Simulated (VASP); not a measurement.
# TaReSe4 (P-6m2) in VASP: further runs, part 2 of 2

VASP 6.6.1. The steps go on from the part before.

## 3. Single point, PBEsol

This run uses another cell than the first one, of 22.70 Å³/atom, 1.020 times its volume.

Contents of INCAR:

```
PREC = Accurate
ENCUT = 520
EDIFF = 1E-6
ISMEAR = 0
SIGMA = 0.1
LREAL = F
LASPH = T
NELM = 80
ALGO = Normal
ISIF = 2
LWAVE = F
LCHARG = F
GGA = PS
NBANDS = 30
```

Contents of KPOINTS:

```
regular mesh
0
Gamma
  8 8 2
```

Contents of POSCAR:

```
TaReSe4
1.0
    3.4768134348      0.0000000000      0.0000000000
   -1.7384062141      3.0110088422      0.0000000000
    0.0000000000      0.0000000000     13.0075907324
Ta Re Se
1 1 4
Direct
    0.0000000000      0.0000000000      0.0000000000
    0.3333333333      0.6666666667      0.5000000000
    0.3333333333      0.6666666667      0.1301690000
    0.0000000000      0.0000000000      0.3782320000
    0.0000000000      0.0000000000      0.6217680000
    0.3333333333      0.6666666667      0.8698310000
```

Potentials or basis: VASP PAW PBE potentials, release 64 (Ta_pv, Re, Se).

Started as:

```bash
$ cat potpaw_PBE.64/Ta_pv/POTCAR potpaw_PBE.64/Re/POTCAR potpaw_PBE.64/Se/POTCAR > POTCAR
$ mpirun -np 1 vasp_std > vasp.out
```

OUTCAR:

```text
PREC = Accurate
   ENCUT = 520
   EDIFF = 1E-6
   ISMEAR = 0
   LREAL = F
   LASPH = T
   NELM = 80
   ISIF = 2
   GGA = PS

 ion  position               nearest neighbor table
   1  0.000  0.000  0.000-   3 2.63   6 2.63   3 2.63   6 2.63   3 2.63   6 2.63
   2  0.333  0.667  0.500-   4 2.56   5 2.56   4 2.56   5 2.56   4 2.56   5 2.56
   3  0.333  0.667  0.130-   1 2.63   1 2.63   1 2.63
   4  0.000  0.000  0.378-   2 2.56   2 2.56   2 2.56
   5  0.000  0.000  0.622-   2 2.56   2 2.56   2 2.56
   6  0.333  0.667  0.870-   1 2.63   1 2.63   1 2.63

  LATTYP: Found a hexagonal cell.
 ALAT       =     3.4768134348
 C/A-ratio  =     3.7412392055

  Lattice vectors:

 A1 = (   3.4768134348,   0.0000000000,   0.0000000000)
 A2 = (  -1.7384062141,   3.0110088422,   0.0000000000)
 A3 = (   0.0000000000,   0.0000000000,  13.0075907324)

Analysis of symmetry for initial positions (statically):
=====================================================================
 Subroutine PRICEL returns:
 Original cell was already a primitive cell.

[... 177 lines left out ...]
 cond. band min:       4.2771607678   @ k =   0.1250   0.1250   0.0000
 fundamental gap:      0.0742941525
 Fermi energy:         4.2449407959

 k-point     1 :       0.0000    0.0000    0.0000
  band No.  band energies     occupation
      1     -30.3550      2.00000
      2     -30.2943      2.00000
      3     -30.2943      2.00000
      4     -11.3722      2.00000
      5     -10.0293      2.00000
      6      -9.7630      2.00000
[... 649 lines left out ...]
     29       8.5282      0.00000
     30       9.3237      0.00000

------------------------ aborting loop because EDIFF is reached ----------------------------------------

  FORCE on cell =-STRESS in cart. coord.  units (eV):
  Direction    XX          YY          ZZ          XY          YZ          ZX
  --------------------------------------------------------------------------------------
  -------------------------------------------------------------------------------------
  Total       -5.6922164     -5.6922167     -5.7709297     -0.0000010      0.0000000     -0.0000000
  in kB      -66.9733005    -66.9733042    -67.8994234     -0.0000112      0.0000000     -0.0000000
  external PRESSURE =     -67.2820094 kB  Pullay stress =       0.0000000 kB

 VOLUME and BASIS-vectors are now :
 -----------------------------------------------------------------------------
  energy-cutoff  :      520.00
  volume of cell :      136.17
      direct lattice vectors                 reciprocal lattice vectors
     3.476813435  0.000000000  0.000000000     0.287619689  0.166057252  0.000000000
    -1.738406214  3.011008842  0.000000000     0.000000000  0.332114601  0.000000000
     0.000000000  0.000000000 13.007590732     0.000000000  0.000000000  0.076878188

 POSITION                                       TOTAL-FORCE (eV/Angst)
 -----------------------------------------------------------------------------------
      0.00000      0.00000      0.00000         0.000000     -0.000000      0.000000
      0.00000      2.00734      6.50380         0.000000     -0.000000      0.000000
      0.00000      2.00734      1.69319        -0.000000     -0.000000     -0.596334
      0.00000      0.00000      4.91989        -0.000000      0.000000      0.853705
      0.00000      0.00000      8.08770        -0.000000      0.000000     -0.853705
      0.00000      2.00734     11.31441        -0.000000      0.000000      0.596334
 -----------------------------------------------------------------------------------
    total drift:                               -0.000002      0.000000     -0.000000

  FREE ENERGIE OF THE ION-ELECTRON SYSTEM (eV)
  ---------------------------------------------------
  free  energy   TOTEN  =       -44.0930336225 eV

  energy  without entropy=      -44.0685645280  energy(sigma->0) =      -44.08079908
```

OSZICAR:

```text
N       E                     dE             d eps       ncg     rms          rms(c)
DAV:   1     0.241122105399E+03    0.24112E+03   -0.19464E+04  1864   0.131E+03
DAV:   2    -0.284125281359E+02   -0.26953E+03   -0.25729E+03  1992   0.312E+02
DAV:   3    -0.468568410410E+02   -0.18444E+02   -0.17814E+02  1968   0.830E+01
[... 21 lines left out ...]
DAV:  25    -0.440930442990E+02    0.12921E-04   -0.10099E-05  1452   0.357E-02    0.220E-02
DAV:  26    -0.440930375005E+02    0.67985E-05   -0.49899E-06  1084   0.186E-02    0.114E-02
DAV:  27    -0.440930358618E+02    0.16386E-05   -0.11324E-06   826   0.112E-02    0.949E-03
DAV:  28    -0.440930336866E+02    0.21752E-05   -0.47898E-06  1162   0.144E-02    0.420E-03
DAV:  29    -0.440930336225E+02    0.64082E-07   -0.64300E-07   678   0.106E-02
   1 F= -.44093034E+02 E0= -.44080799E+02  d E =-.244691E-01
```

stdout:

```text
POSCAR found type information on POSCAR TaReSe
 POSCAR found :  3 types and       6 ions
 scaLAPACK will be used
 -----------------------------------------------------------------------------
|                                                                             |
|                                                                             |
|     You enforced a specific xc type in the INCAR file but a different       |
|     I HOPE YOU KNOW WHAT YOU ARE DOING!                                     |
|                                                                             |
 -----------------------------------------------------------------------------

 LDA part: xc-table for (Slater+PW92), standard interpolation
 POSCAR, INCAR and KPOINTS ok, starting setup
 FFT: planning ... GRIDC
 FFT: planning ... GRID_SOFT
 FFT: planning ... GRID
 WAVECAR not read
 entering main loop
```

It took 99 s on 1 thread of Intel Xeon 6975P-C (Granite Rapids), shared host; peak memory 0.3 GiB.

Results:

```
Free energy            : -44.0930 eV
Pressure               : -6.7 GPa
Largest force          : 0.854 eV/Å
Band gap on the k mesh : none (metal or under the smearing width)
```

Forces on the atoms (eV/Å):
```
Ta   0.000  0.000  0.000
Re   0.000  0.000  0.000
Se   0.000  0.000 -0.596
Se   0.000  0.000  0.854
Se   0.000  0.000 -0.854
Se   0.000  0.000  0.596
```

Stress tensor (GPa, compression positive):
```
-6.70  0.00  0.00
 0.00 -6.70  0.00
 0.00  0.00 -6.79
```

Caveat: the PAW data sets were made with another functional, which shifts forces and pressure a little; this functional lacks dispersion, which binds the layers, so the pressure and a relaxed spacing across them are unreliable. Spin-orbit coupling is left out, which matters for the levels of Re, Ta.

## 4. Single point, PBEsol

This run uses another cell than the first one, of 23.14 Å³/atom, 1.040 times its volume.

Contents of INCAR:

```
SYSTEM = TaReSe4
PREC = Accurate
ENCUT = 520
EDIFF = 1E-6
ISMEAR = 0
SIGMA = 0.1
LREAL = .False.
LASPH = .True.
NELM = 100
ALGO = Normal
ISIF = 2
LWAVE = .False.
LCHARG = .True.
GGA = PS
LELF = .True.
LVHAR = .True.
NBANDS = 30
```

Contents of KPOINTS:

```
Automatic mesh
0
Gamma
  8 8 2
  0 0 0
```

POSCAR: that of step 3 with these lines changed.

```diff
@@ -2,5 +2,5 @@
 1.0
-    3.4768134348      0.0000000000      0.0000000000
-   -1.7384062141      3.0110088422      0.0000000000
-    0.0000000000      0.0000000000     13.0075907324
+    3.4993907781      0.0000000000      0.0000000000
+   -1.7496948825      3.0305613955      0.0000000000
+    0.0000000000      0.0000000000     13.0920579741
 Ta Re Se
```

Started as:

```bash
$ cat potpaw_PBE.64/Ta_pv/POTCAR potpaw_PBE.64/Re/POTCAR potpaw_PBE.64/Se/POTCAR > POTCAR
$ mpirun -np 1 vasp_std > vasp.out
```

It took 1.7 min on 1 thread of Intel Xeon 6975P-C (Granite Rapids), shared host; peak memory 0.3 GiB.

The run converged. Its results:

* Free energy: -43.9662 eV
* Pressure: -8.5 GPa
* Largest force: 1.126 eV/Å
* Band gap on the k mesh: none (metal or under the smearing width)

Forces on the atoms (eV/Å):
```
Ta   0.000  0.000  0.000
Re   0.000  0.000  0.000
Se   0.000  0.000 -0.835
Se   0.000  0.000  1.126
Se   0.000  0.000 -1.126
Se   0.000  0.000  0.835
```

Stress tensor (GPa, compression positive):
```
-8.41  0.00  0.00
 0.00 -8.41  0.00
 0.00  0.00 -8.70
```

Levels at points of the mesh, in eV from the Fermi level:
```
           k point  band 18  band 19  band 20  band 21  band 22  band 23  band 24  band 25
(0.00, 0.00, 0.00)    -0.88    -0.88    -0.82     0.63     1.09     1.09     1.40     1.40
(0.50, 0.00, 0.00)    -2.12    -1.75    -0.99    -0.42    -0.06     0.20     1.99     2.46
(0.00, 0.00, 0.50)    -0.89    -0.89    -0.86     0.78     1.09     1.09     1.41     1.41
(0.50, 0.00, 0.50)    -2.12    -1.76    -1.00    -0.40    -0.07     0.20     2.03     2.48
```

Caveat: the PAW data sets were made with another functional, which shifts forces and pressure a little; this functional lacks dispersion, which binds the layers, so the pressure and a relaxed spacing across them are unreliable.

## 5. Single point, PBEsol

This run uses another cell than the first one, of 23.59 Å³/atom, 1.060 times its volume.

Contents of INCAR:

```
SYSTEM = TaReSe4
PREC = Accurate
ENCUT = 520
EDIFF = 1E-7
ISMEAR = 0
SIGMA = 0.1
LREAL = .FALSE.
LASPH = .TRUE.
NELM = 100
ALGO = Normal
ISIF = 2
LWAVE = .FALSE.
LCHARG = .TRUE.
GGA = PS
LELF = .TRUE.
LVHAR = .TRUE.
NBANDS = 30
```

Contents of KPOINTS:

```
Automatic mesh
0
G
  8 8 2
  0 0 0
```

POSCAR: that of step 4 with these lines changed.

```diff
@@ -2,5 +2,5 @@
 1.0
-    3.4993907781      0.0000000000      0.0000000000
-   -1.7496948825      3.0305613955      0.0000000000
-    0.0000000000      0.0000000000     13.0920579741
+    3.5216804923      0.0000000000      0.0000000000
+   -1.7608397363      3.0498648548      0.0000000000
+    0.0000000000      0.0000000000     13.1754491267
 Ta Re Se
```

Started as:

```bash
$ cat potpaw_PBE.64/Ta_pv/POTCAR potpaw_PBE.64/Re/POTCAR potpaw_PBE.64/Se/POTCAR > POTCAR
$ mpirun -np 1 vasp_std > vasp.out
```

Wall time 2.5 min (1 thread of Intel Xeon 6975P-C (Granite Rapids), shared host); peak memory 0.31 GiB.

Results (log left out):

| Item | Value |
| --- | --- |
| Free energy | -43.8113 eV |
| Pressure | -10.1 GPa |
| Largest force | 1.376 eV/Å |
| Band gap on the k mesh | none (metal or under the smearing width) |

Forces in eV/Å, atoms in the order of the input:
```
Ta   0.000  0.000  0.000
Re   0.000  0.000  0.000
Se   0.000  0.000 -1.055
Se   0.000  0.000  1.376
Se   0.000  0.000 -1.376
Se   0.000  0.000  1.055
```

Stress tensor (GPa, compression positive):
```
 -9.93   0.00   0.00
  0.00  -9.93   0.00
  0.00   0.00 -10.40
```

Levels at points of the mesh, in eV from the Fermi level:
| k point | band 19 | band 20 | band 21 | band 22 | band 23 | band 24 |
| --- | --- | --- | --- | --- | --- | --- |
| (0.00, 0.00, 0.00) | -0.89 | -0.83 | 0.61 | 1.06 | 1.06 | 1.35 |
| (0.50, 0.00, 0.00) | -1.73 | -1.00 | -0.41 | -0.06 | 0.18 | 1.94 |
| (0.00, 0.00, 0.50) | -0.89 | -0.87 | 0.75 | 1.06 | 1.06 | 1.36 |
| (0.50, 0.00, 0.50) | -1.74 | -1.01 | -0.39 | -0.07 | 0.18 | 1.98 |

Caveat: the PAW data sets were made with another functional, which shifts forces and pressure a little; this functional lacks dispersion, which binds the layers, so the pressure and a relaxed spacing across them are unreliable.

## 6. Summary

| cell | gap on the mesh (eV) | pressure (GPa) | largest force (eV/Å) |
| --- | --- | --- | --- |
| P-6m2, 22.25 Å³/atom | none | -4.7 | 0.55 |
| P-6m2, 22.7 Å³/atom | none | -6.7 | 0.85 |
| P-6m2, 23.14 Å³/atom | none | -8.5 | 1.13 |
| P-6m2, 23.59 Å³/atom | none | -10.1 | 1.38 |

Alike in all rows: task single point; level PBEsol; potentials or basis VASP PAW PBE potentials, release 64 (Ta_pv, Re, Se); no spin polarisation; k mesh 8 × 8 × 2; cutoff (eV) 520; smearing gaussian 0.1 eV.

Every run on the cell as given and a fine mesh finds a metal.

Caveats: the PAW data sets were made with another functional, which shifts forces and pressure a little; this functional lacks dispersion, which binds the layers, so the pressure and a relaxed spacing across them are unreliable.

Total energies depend on the potentials used, so only differences within one code and one set of settings carry meaning.
